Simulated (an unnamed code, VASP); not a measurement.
# CaH2O2 (Portlandite): VASP beside the unnamed code, part 2 of 2

Wanted: the spread between two codes on one cell, functional and k mesh. The cell is taken from a series of runs on this material, whose earlier steps may have relaxed, scaled, displaced or heated it; both programs get it as it stands.

VASP 6.6.1 and the unnamed code, in part a development build.

So far. Step 2 (VASP: single point, PBE0): The run ends at a pressure of -0.67 GPa, with forces up to 0.71 eV/Å.

## (3) the unnamed code: single point, PBE0

Level of this step: the unnamed code beside VASP: Kohn-Sham DFT, plane waves, PBE0 (unnamed code).

The unnamed code runs on its PAW soft_1 files.

The same cell, functional and mesh now go to the unnamed code, which takes its cutoff from its data sets.

Input file input.yaml:

```yaml
crystal:
  lattice:
    - [3.589, 0.0, 0.0]
    - [-1.7945, 3.1081651742, 0.0]
    - [0.0, 0.0, 4.911]
  atoms:
    - { symbol: Ca, position: [0.0, 0.0, 0.0] }
    - { symbol: O, position: [0.6666666667, 0.3333333333, 0.2318141359] }
    - { symbol: O, position: [0.3333333333, 0.6666666667, 0.7681858641] }
    - { symbol: H, position: [0.6666666667, 0.3333333333, 0.430395067] }
    - { symbol: H, position: [0.3333333333, 0.6666666667, 0.569604933] }
kpoints:
  mp_grid: { grid: [5, 5, 3] }
scf:
  occupations: { method: fixed }
hamiltonian:
  xc: pbe0
  pseudopotentials: { kind: paw, paw: { folder: soft_1 } }
output:
  efg:
    quadrupole_moments_barn: { Ca: -0.0408, O: -0.02558, H: 0.00285783 }
```

Started as:

```bash
$ dft run input.yaml --threads 4 --pin off --max-ram 8192MiB --backend cpu --events-out ev --progress --plain --runs-dir out
```

Numbers of over 12 decimals in the logs are rounded to 6 here.

The program printed:

```text
Engine: dft (development build), aarch64-unknown-linux-gnu
Pseudopotentials: kind: paw
Pseudopotential: Ca, paw, valence charge 10, recommended cutoff 420 eV (normal), soft_1/Ca.paw
Pseudopotential: O, paw, valence charge 6, recommended cutoff 420 eV (normal), soft_1/O.paw
Pseudopotential: H, paw, valence charge 1, recommended cutoff 420 eV (normal), soft_1/H.paw
Functional definition: PBE0
  parameter a = 0.25
  parameter kappa = 0.804
  parameter beta = 0.066725
  exchange = (1 - a)*pbe_x(kappa = kappa, mu = beta*pi^2/3) + a*exact_x
  correlation = pbe_c(beta = beta)
davidson cushion auto → on  (no smearing: the cushion is to keep the highest requested band from converging to the state above it; pin scf.eigensolver.cushion to override)
Crystal: 5 atoms, lattice volume = 54.783 Å³
Basis set: ecut = 420 eV, 1055 PW (Γ)
Bands: 17, of which v1, the nominal top of the filled ones, is band 12 counted from 1 (11 counted from 0)
Symmetry: 12 space group operations
Space group: P-3m1 (ITA 164), of the structure as read, at distance tolerance 3.8e-5 Å
k-points: 12 of 75
Non-local potential: Ca, projectors of the file, l = 0: 3, l = 1: 2, l = 2: 2
Non-local potential: O, projectors of the file, l = 0: 2, l = 1: 2, l = 2: 1
Non-local potential: H, projectors of the file, l = 0: 2, l = 1: 1
PAW form: soft (Blöchl's): semilocal exchange-correlation on the pseudo side does not see the compensation charge
PAW frozen core: Ca, regenerated for the run's functional, and the local potential with it (the file was generated under x = pbe(κ = 0.804, μ = 0.219515), c = pbe(β = 0.066725))
PAW frozen core: O, regenerated for the run's functional, and the local potential with it (the file was generated under x = pbe(κ = 0.804, μ = 0.219515), c = pbe(β = 0.066725))
PAW one-centre angular grid: Ca, 110 points (default); XC on 64 Gauss nodes
PAW one-centre angular grid: O, 110 points (default); XC on 64 Gauss nodes
PAW one-centre angular grid: H, 110 points (default); XC on 64 Gauss nodes
Initial density: superposition of atomic densities (chi_scale 0.1, normalization cell, long waves kept (reshape's long-wave potential 0.04 eV rms))
Initial wavefunctions: pseudopotential atomic-orbital guess
Functional: x = pbe(κ = 0.804, μ = 0.219515), c = pbe(β = 0.066725), warm-up for x = 0.75 pbe(κ = 0.804, μ = 0.219515) + 0.25 exact, c = pbe(β = 0.066725)
iter 1 solved again at ethr=2.67e-2 eV; its pass at ethr=1.00e-1 eV (dr2=6.40e0 eV) is discarded
SCF iter   1: F=—  HF=-2990.314618 eV  |F-HF|=—  |Δ(HF+E_count)|=         —  Δρ=7.72e-2  dr2=6.43e0  ethr=2.67e-2  ⟨swp⟩=2.1  Hψ=1279  notcnv=0
preconditioner: auto → none  [insulator: Δε(μ)=4.482 eV  Ē_g=16.056 eV  n_scr=8 (ndim 8)  ℏωp=23.5 eV  f_vac=0.000]
iter 2 solved again at ethr=1.41e-3 eV; its pass at ethr=2.67e-2 eV (dr2=3.37e-1 eV) is discarded
SCF iter   2: F=—  HF=-2987.965343 eV  |F-HF|=—  |Δ(HF+E_count)|=    2.35e0  Δρ=3.42e-2  dr2=3.40e-1  ethr=1.41e-3  ⟨swp⟩=2.1  Hψ=1078  notcnv=0
SCF iter   3: F=—  HF=-2987.953904 eV  |F-HF|=—  |Δ(HF+E_count)|=   1.14e-2  Δρ=1.59e-2  dr2=5.99e-2  ethr=1.41e-3  ⟨swp⟩=2.0  Hψ=456  notcnv=0
SCF iter   4: F=—  HF=-2987.969551 eV  |F-HF|=—  |Δ(HF+E_count)|=   1.56e-2  Δρ=4.45e-3  dr2=9.17e-3  ethr=2.49e-4  ⟨swp⟩=3.0  Hψ=502  notcnv=0
SCF iter   5: F=—  HF=-2987.968025 eV  |F-HF|=—  |Δ(HF+E_count)|=   1.53e-3  Δρ=1.54e-3  dr2=8.71e-4  ethr=3.82e-5  ⟨swp⟩=3.0  Hψ=546  notcnv=0
SCF iter   6: F=-2987.967905 eV  HF=-2987.967897 eV  |F-HF|=7.51e-6  |Δ(HF+E_count)|=   1.27e-4  Δρ=3.43e-4  dr2=3.37e-5  ethr=3.63e-6  ⟨swp⟩=3.0  Hψ=508  notcnv=0
SCF 1 stopped early in 6 iterations: F = -2987.967905 eV  dr2 = 3.37e-5
  greatest PAW one-centre occupation: 0.995 electrons in one spin orbital (limit 2), on the Ca atom at site 0 (counted from 0), in its partial waves of l = 0
Initial density: handed on by an earlier stage of this run
Initial wavefunctions: those handed on with the density
Functional: x = 0.75 pbe(κ = 0.804, μ = 0.219515) + 0.25 exact, c = pbe(β = 0.066725)
Frozen-core exchange: fock
iter 1 solved again at ethr=5.77e-5 eV; its pass at ethr=1.00e-1 eV (dr2=1.38e-2 eV) is discarded
SCF iter   1: F=—  HF=-2988.915467 eV  |F-HF|=—  |Δ(HF+E_count)|=         —  Δρ=6.44e-3  dr2=2.53e-2  ethr=5.77e-5  ⟨swp⟩=5.8  Hψ=1229  notcnv=0
eigensolver tolerance schedule calibrated: the retry pair's looser diagonalisation under-reported the residual by θ = 0.45 (0.14/decade); ethr = c·dr2/N_el runs at the constant in force after the calibration composes with the one it found (an armed cap, an earlier calibration), c = 5.1e-2
preconditioner: auto → none  [insulator: Δε(μ)=6.689 eV  Ē_g=20.554 eV  n_scr=8 (ndim 8)  ℏωp=23.5 eV  f_vac=0.055]
[...]
SCF 2 stopped early in 4 iterations: F = -2988.905117 eV  dr2 = 4.34e-6
  greatest PAW one-centre occupation: 0.996 electrons in one spin orbital (limit 2), on the Ca atom at site 0 (counted from 0), in its partial waves of l = 0
hybrid outer 1: dexx = +9.714e-3 eV
Frozen-core exchange: fock
[...]
preconditioner: auto → none  [insulator: Δε(μ)=6.663 eV  Ē_g=20.494 eV  n_scr=8 (ndim 8)  ℏωp=23.5 eV  f_vac=0.062]
[...]
iter 4 solved again at ethr=3.06e-9 eV; its pass at ethr=6.20e-8 eV (dr2=7.34e-7 eV) is discarded
SCF iter   4: F=—  HF=-2988.916225 eV  |F-HF|=—  |Δ(HF+E_count)|=   3.20e-6  Δρ=4.20e-5  dr2=7.24e-7  ethr=3.06e-9  ⟨swp⟩=3.1  Hψ=1010  notcnv=0
SCF iter   5: F=-2988.916225 eV  HF=-2988.916225 eV  |F-HF|=1.19e-8  |Δ(HF+E_count)|=   8.51e-8  Δρ=6.53e-6  dr2=1.33e-8  ethr=3.02e-9  ⟨swp⟩=3.8  Hψ=553  notcnv=0
SCF 3 converged in 5 iterations: F = -2988.916225 eV  dr2 = 1.33e-8
hybrid outer 2: dexx = +2.239e-4 eV
Frozen-core exchange: fock
SCF iter   1: F=—  HF=-2988.916494 eV  |F-HF|=—  |Δ(HF+E_count)|=         —  Δρ=1.73e-4  dr2=1.88e-5  ethr=1.87e-7  ⟨swp⟩=4.6  Hψ=607  notcnv=0
preconditioner: auto → none  [insulator: Δε(μ)=6.659 eV  Ē_g=20.484 eV  n_scr=8 (ndim 8)  ℏωp=23.5 eV  f_vac=0.064]
SCF iter   2: F=—  HF=-2988.916489 eV  |F-HF|=—  |Δ(HF+E_count)|=   5.28e-6  Δρ=1.11e-4  dr2=3.04e-6  ethr=7.82e-8  ⟨swp⟩=3.5  Hψ=589  notcnv=0
SCF iter   3: F=—  HF=-2988.916488 eV  |F-HF|=—  |Δ(HF+E_count)|=   8.36e-7  Δρ=3.35e-5  dr2=3.17e-7  ethr=1.27e-8  ⟨swp⟩=3.0  Hψ=537  notcnv=0
iter 4 solved again at ethr=2.66e-11 eV; its pass at ethr=1.32e-9 eV (dr2=6.38e-9 eV) is discarded
SCF iter   4: F=-2988.916488 eV  HF=-2988.916488 eV  |F-HF|=9.48e-10  |Δ(HF+E_count)|=   5.98e-8  Δρ=4.02e-6  dr2=6.55e-9  ethr=2.66e-11  ⟨swp⟩=3.9  Hψ=1152  notcnv=0
SCF 4 converged in 4 iterations: F = -2988.916488 eV  dr2 = 6.55e-9
hybrid outer 3: dexx = +7.222e-6 eV, Δε = 3.24e-3 eV (about 7.08e-4 eV left of the loop's levels)
Frozen-core exchange: fock
SCF iter   1: F=—  HF=-2988.916497 eV  |F-HF|=—  |Δ(HF+E_count)|=         —  Δρ=3.34e-5  dr2=6.17e-7  ethr=6.02e-9  ⟨swp⟩=5.2  Hψ=620  notcnv=0
preconditioner: auto → none  [insulator: Δε(μ)=6.658 eV  Ē_g=20.482 eV  n_scr=8 (ndim 8)  ℏωp=23.5 eV  f_vac=0.064]
SCF iter   2: F=-2988.916497 eV  HF=-2988.916497 eV  |F-HF|=6.26e-8  |Δ(HF+E_count)|=   1.88e-7  Δρ=1.98e-5  dr2=9.28e-8  ethr=2.57e-9  ⟨swp⟩=3.8  Hψ=596  notcnv=0
SCF 5 converged in 2 iterations: F = -2988.916497 eV  dr2 = 9.28e-8
hybrid outer 4: dexx = +2.729e-7 eV, Δε = 7.79e-4 eV (about 2.25e-4 eV left of the loop's levels)
the search or the solves at the SCF's close seem to have found levels that the self-consistency loop had missed (the run counts 1). By its estimate they hold under 1e-12 electrons; where the run keeps them, the occupations were computed again with them
hybrid SCF converged: 4 outer / 15 inner (+6 warm-up), |dexx| = 2.73e-7 eV, tail = 6.58e-8 eV
Stability not checked: this state was not tested for a lower state beside it, because the functional holds exact exchange (a hybrid, or Hartree-Fock), whose exchange loop this test does not read (fock_operator; see scf.lower_state_search)
Free energy (F): -2988.916497 eV
Frozen-core exchange: fock
Harris-Foulkes:  -2988.916497 eV  (|F-HF|=6.26e-8)
Internal energy: -2988.916497 eV  (E = F + TS)
E sigma→0 (E₀):  -2988.916497 eV
Fermi energy:    1.220098 eV
--- Per-component energies (eV) ---
  E_band       = -262.702866
  E_kinetic    = 623.420623
  E_local      = -1670.402650  (includes V_loc(G=0)·N_el)
  E_nonlocal   = 194.192685
  E_hartree    = 587.875646
  E_xc         = -223.971577
  E_vxc        = -282.491368  (∫ρ·V_xc dr)
  E_exx        = -81.666854  (= α·E_x^exact, valence–valence)
  E_paw        = -1178.670206  (= ΣΔE_a)
  E_vpaw       = -139.847032  (= ΣTr[D̂ρ^β])
  E_aug_tail   = -0.000503  (compensation charges beyond the density's cutoff)
  E_ewald      = -1239.494832
  E_core_change = -0.198830  (= ΣΔE_core)
  E_smearing   = -0.000000  (= −TS)
  E_closure    = 0.000000  (closes the sum)
  Σ components = -2988.916497   (vs F -2988.916497, Δ=0.00e0)
--- PAW observables at the nuclei: V_zz in 10²¹ V/m², potentials from the cell's mean, atoms counted from 1 ---
  atom   1  Ca V_zz =    +2.436016   η = 0.0000   by run symmetry: allowed   C_q = -2.4032 MHz
            electrostatic potential = -2212.358861 V   contact ρ = 41644.610884 e/Å³
  atom   2  O  V_zz =   +13.683476   η = 0.0000   by run symmetry: allowed   C_q = -8.4635 MHz
            electrostatic potential = -619.318308 V   contact ρ = 2158.211744 e/Å³
  atom   3  O  V_zz =   +13.683476   η = 0.0000   by run symmetry: allowed   C_q = -8.4635 MHz
            electrostatic potential = -619.318308 V   contact ρ = 2158.211744 e/Å³
  atom   4  H  V_zz =    +4.215060   η = 0.0000   by run symmetry: allowed   C_q = +0.2913 MHz
            electrostatic potential = -37.188050 V   contact ρ = 3.024269 e/Å³
  atom   5  H  V_zz =    +4.215060   η = 0.0000   by run symmetry: allowed   C_q = +0.2913 MHz
            electrostatic potential = -37.188050 V   contact ρ = 3.024269 e/Å³
--- Band table (eV; the first three rows and the last of 12) ---
  k-point 0: bands = [... 8 lower, 0.0283, 0.0283, 1.2201, 1.2201, 7.8779]
  k-point 1: bands = [... 8 lower, 0.1430, 0.1430, 1.0701, 1.0701, 8.9655]
  k-point 2: bands = [... 8 lower, 0.0679, 0.1346, 0.4701, 1.0420, 8.9111]
  k-point 11: bands = [... 8 lower, -0.2388, 0.0633, 0.2893, 0.6386, 11.1967]
  guard bands above this table: 4 of the run's 17 bands. The solve was not asked for them (output.publish_guard_bands: true or output.eigenvalues: true publishes all)
fft plans: ranked — 6 lengths (probe disabled); 7 noted on the structural route
```

It took 6.9 s on 4 threads of Arm Neoverse V1, shared host; peak memory 0.61 GiB.

Reading the cycles: dr2 is the Hartree energy of the density residual (eV), the measure of convergence; HF is the Harris–Foulkes estimate of the energy, which meets the free energy F at convergence.

## (4) Differences

Known differences besides the potentials themselves: exact exchange at q = 0 is treated differently, which shows on coarse meshes; VASP keeps PBE cores, the unnamed code makes them for the functional; fixed occupations in the unnamed code, narrow Gaussian smearing in VASP; the cutoff is 420 eV in the unnamed code and 520 eV in VASP; VASP takes a coarser grid for exact exchange (PRECFOCK = Fast). Total energies have different zeros and are not compared.

The two programs side by side:

| quantity | unnamed code | VASP | difference |
| --- | --- | --- | --- |
| gap on the k mesh (eV) | 6.658 | 6.644 | +0.014 |

A gap on the mesh is an upper bound, since the band edges may lie between its points.

## (5) Summary of results

```json
{"difference in gap on the k mesh (single point, PBE0)": "0.014 eV"}
```

**Reading.** The difference in gap on the k mesh is 0.014 eV (single point, PBE0), within the 0.08 eV picked in this series as the mark of a large difference. Such differences can come from data sets, numerical settings and the points named under the comparisons, not from the functional's error against experiment.

[Lines on the potential files, build, host, timing and source positions are cut from VASP's logs without a mark.]

[Logs are printed without paths, hosts, clocks, repeated set-up lines and the standing remarks that a program may print on its own settings, such as how far it seeks lower states.]

[Hosts, paths, dates, database ids (printed as entryN), source tags and the programs' standing remarks are cut or masked in the printed files.]

[VASP runs that did not converge can be left out without a line of their own.]
